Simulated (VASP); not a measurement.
# Si11N15Cl (a cell with a defect) in VASP: further runs, part 2 of 2

VASP 6.6.1. The steps go on from the part before.

**3. Single point, PBE, collinear spin**

Contents of INCAR:

```
  PREC = Accurate
  ENCUT = 520
  EDIFF = 1E-6
  ISMEAR = -1
  SIGMA = 0.01
  LREAL = False
  LASPH = True
  NELM = 200
  ALGO = Normal
  ISIF = 2
  LWAVE = False
  LCHARG = False
  ISPIN = 2
  MAGMOM = 0 0 0 0 0 0 0 0 0 0 0 0.01 0 0 0 0 0.35 0 0 0.01 0 0 0 0.35 0 0 0.01
  LORBIT = 11
  NUPDOWN = 1.0
  GGA = PE
  NBANDS = 86
  NELECT = 127.0
  GGA_COMPAT = False
```

Contents of KPOINTS:

```
regular mesh
0
Gamma
  1 1 1
```

Contents of POSCAR:

```
Si11N15Cl
1.0
    7.6633883346      0.0000000000      0.0000000000
   -3.8316941673      6.6366889768      0.0000000000
    0.0000000000      0.0000000000      5.8522779955
Si N Cl
11 15 1
Direct
    0.2356420799      0.8332945359      0.3805344922
    0.3991824975      0.2261042843      0.1255594173
    0.8201589270      0.5851409369      0.1250995671
    0.1779027071      0.4080221951      0.3654201443
    0.5857339455      0.7577978276      0.3688403166
    0.7678802977      0.1745781182      0.1240241736
    0.2362284849      0.8325909785      0.8682804759
    0.8513711187      0.6353008342      0.6251594521
    0.1786457878      0.4061598636      0.8785087344
    0.5865135442      0.7587047040      0.8769750571
    0.7879672477      0.1498126106      0.6236899319
    0.3315500822      0.6686180331      0.3695076416
    0.6625130884      0.3264480488      0.1284627575
    0.9684800035      0.6693237603      0.3691880275
    0.3020357936      0.9671186409      0.1248710020
    0.6726349646      0.6991276055      0.1229213748
    0.3371557464      0.3210319738      0.3489413748
    0.0226704304      0.3414141710      0.1214091489
    0.7065917980      0.0233738051      0.3691902543
    0.3321476842      0.6670482901      0.8740114028
    0.9688892878      0.6703112285      0.8810465426
    0.2857886806      0.9586321904      0.6247867859
    0.6772619677      0.7121790294      0.6230156380
    0.3317659231      0.3122192710      0.8993536351
    0.0362020934      0.3291802602      0.6215745916
    0.7068320438      0.0234055596      0.8779537056
    0.6315252768      0.3171225005      0.6302962961
```

Potentials or basis: VASP PAW PBE potentials, release 64 (Si, N, Cl).

The run is started by

```sh
> cat potpaw_PBE.64/Si/POTCAR potpaw_PBE.64/N/POTCAR potpaw_PBE.64/Cl/POTCAR > POTCAR
> mpirun -np 1 vasp_gam > vasp.out
```

OUTCAR:

```text
PREC = Accurate
   ENCUT = 520
   EDIFF = 1E-6
   ISMEAR = -1
   LREAL = False
   LASPH = True
   NELM = 200
   ISIF = 2
   ISPIN = 2
   LORBIT = 11
   NUPDOWN = 1.0
   GGA = PE
   NELECT = 127.0

 ion  position               nearest neighbor table
   1  0.236  0.833  0.381-  22 1.66  15 1.74  12 1.75  14 1.79   7 2.85   8 2.92   7 3.00   2 3.01
                             5 3.01   4 3.06
   2  0.399  0.226  0.126-  24 1.67  17 1.68  15 1.74  13 1.76   1 3.01   3 3.02   4 3.03   7 3.03
                             9 3.03   6 3.04
   3  0.820  0.585  0.125-  13 1.73  14 1.74  21 1.74  16 1.74   8 2.95   8 2.95   6 2.97   2 3.02
                             5 3.06  10 3.08
   4  0.178  0.408  0.365-  17 1.66  12 1.74  18 1.76  25 1.77   9 2.85   5 2.93   9 3.00   2 3.03
                            11 3.04   1 3.06   6 3.07
   5  0.586  0.758  0.369-  12 1.71  16 1.74  23 1.75  19 1.76  10 2.88   4 2.93  10 2.97  11 3.00
                             1 3.01   8 3.03   3 3.06   6 3.12
   6  0.768  0.175  0.124-  13 1.72  18 1.72  19 1.75  26 1.76  11 2.94  11 2.94   3 2.97   2 3.04
                             4 3.07   9 3.09   5 3.12  10 3.12
   7  0.236  0.833  0.868-  22 1.66  15 1.75  20 1.76  21 1.79   1 2.85   8 2.92   1 3.00  10 3.01
                             2 3.03   9 3.07
   8  0.851  0.635  0.625-  14 1.70  21 1.70  23 1.71  27 2.16   7 2.92   1 2.92   3 2.95   3 2.95
[... 431 lines left out ...]
      direct lattice vectors                 reciprocal lattice vectors
     7.663388335  0.000000000  0.000000000     0.130490581  0.075338772  0.000000000
    -3.831694167  6.636688977  0.000000000     0.000000000  0.150677545  0.000000000
     0.000000000  0.000000000  5.852277995     0.000000000  0.000000000  0.170873633

 POSITION                                       TOTAL-FORCE (eV/Angst)
 -----------------------------------------------------------------------------------
     -1.38711      5.53032      2.22699        -0.236202      0.255733      0.516659
      2.19273      1.50058      0.73481         0.522972     -0.160937      0.094854
      4.04312      3.88340      0.73212         0.224585      0.209915     -0.002337
     -0.20008      2.70792      2.13854        -0.526901      0.106833      0.013930
      1.58506      5.02927      2.15856         0.309136     -0.056643     -0.052924
      5.21563      1.15862      0.72582         0.101563     -0.186326     -0.012967
[... 19 lines left out ...]
      5.32705      0.15534      5.13803         0.064969      0.640243     -0.090126
      3.62451      2.10464      3.68867        -0.264209     -0.220021     -0.172572
 -----------------------------------------------------------------------------------
    total drift:                               -0.000472      0.000270     -0.000020

  FREE ENERGIE OF THE ION-ELECTRON SYSTEM (eV)
  ---------------------------------------------------
  free  energy   TOTEN  =      -197.9243977991 eV

  energy  without entropy=     -197.9243977991  energy(sigma->0) =     -197.92439780

 total charge

# of ion       s       p       d       tot
------------------------------------------
    1        0.664   0.996   0.000   1.660
    2        0.684   1.018   0.000   1.702
    3        0.676   0.975   0.000   1.651
    4        0.672   0.993   0.000   1.666
    5        0.669   0.967   0.000   1.636
    6        0.672   0.980   0.000   1.652
[... 19 lines left out ...]
   26        1.205   2.752   0.000   3.958
   27        1.622   3.591   0.000   5.214
--------------------------------------------------
tot         27.239  55.369   0.000  82.609

 magnetization (x)

# of ion       s       p       d       tot
------------------------------------------
    1        0.001   0.000   0.000   0.001
    2       -0.004  -0.004   0.000  -0.008
    3       -0.000  -0.000   0.000  -0.000
    4       -0.001   0.000   0.000  -0.000
    5       -0.000  -0.000   0.000  -0.000
    6       -0.000  -0.000   0.000  -0.001
[... 19 lines left out ...]
   26       -0.000   0.001   0.000   0.001
   27       -0.000   0.012   0.000   0.012
--------------------------------------------------
tot          0.019   0.700   0.000   0.719
```

Run time: 4.1 min. Hardware: 1 thread of Intel Xeon 8481C, shared host; peak memory 0.52 GiB.

What came out:

| Item | Value |
| --- | --- |
| Free energy | -197.9244 eV |
| Largest force | 1.495 eV/Å |
| Net moment | 1.00 μB per cell |
| Site moments | Si +0.00, -0.01, -0.00 (each value once); N +0.01, -0.00, +0.00, +0.34, +0.35 (each value once); Cl +0.01 μB |
| Valence electrons inside the program's atomic spheres | Si 1.66, 1.70, 1.65, 1.67, 1.64 (each value once); N 3.98, 3.96, 3.97, 3.85, 3.89, 3.94 (each value once); Cl 5.21 |

Forces on the atoms (eV/Å):
```
Si  -0.236  0.256  0.517
Si   0.523 -0.161  0.095
Si   0.225  0.210 -0.002
Si  -0.527  0.107  0.014
Si   0.309 -0.057 -0.053
Si   0.102 -0.186 -0.013
Si  -0.324  0.292 -0.424
Si   0.640  0.515 -0.031
Si  -0.614  0.078 -0.070
Si   0.385 -0.060  0.084
Si   0.228 -0.306 -0.072
N    0.029 -0.106  0.097
N    0.067 -0.106 -0.133
N   -0.358 -0.027  0.175
N    0.166 -0.371 -0.050
N   -0.395  0.203  0.000
N    0.095 -0.105 -0.145
N    0.333  0.121  0.099
N    0.100  0.593  0.178
N   -0.007 -0.090  0.021
N   -0.332 -0.061 -0.188
N   -0.110 -1.490 -0.045
N   -0.545  0.388  0.055
N    0.013  0.070  0.040
N    0.432 -0.128  0.116
N    0.065  0.640 -0.090
Cl  -0.264 -0.220 -0.173
```

Caveat: the k points lie up to 1.07 Å⁻¹ apart, too coarse for converged energies, forces and pressures; the cell carries a net charge on a neutralising background, which shifts energy and pressure; the total moment is fixed, so each spin has its own Fermi level and the state may be an excited one.
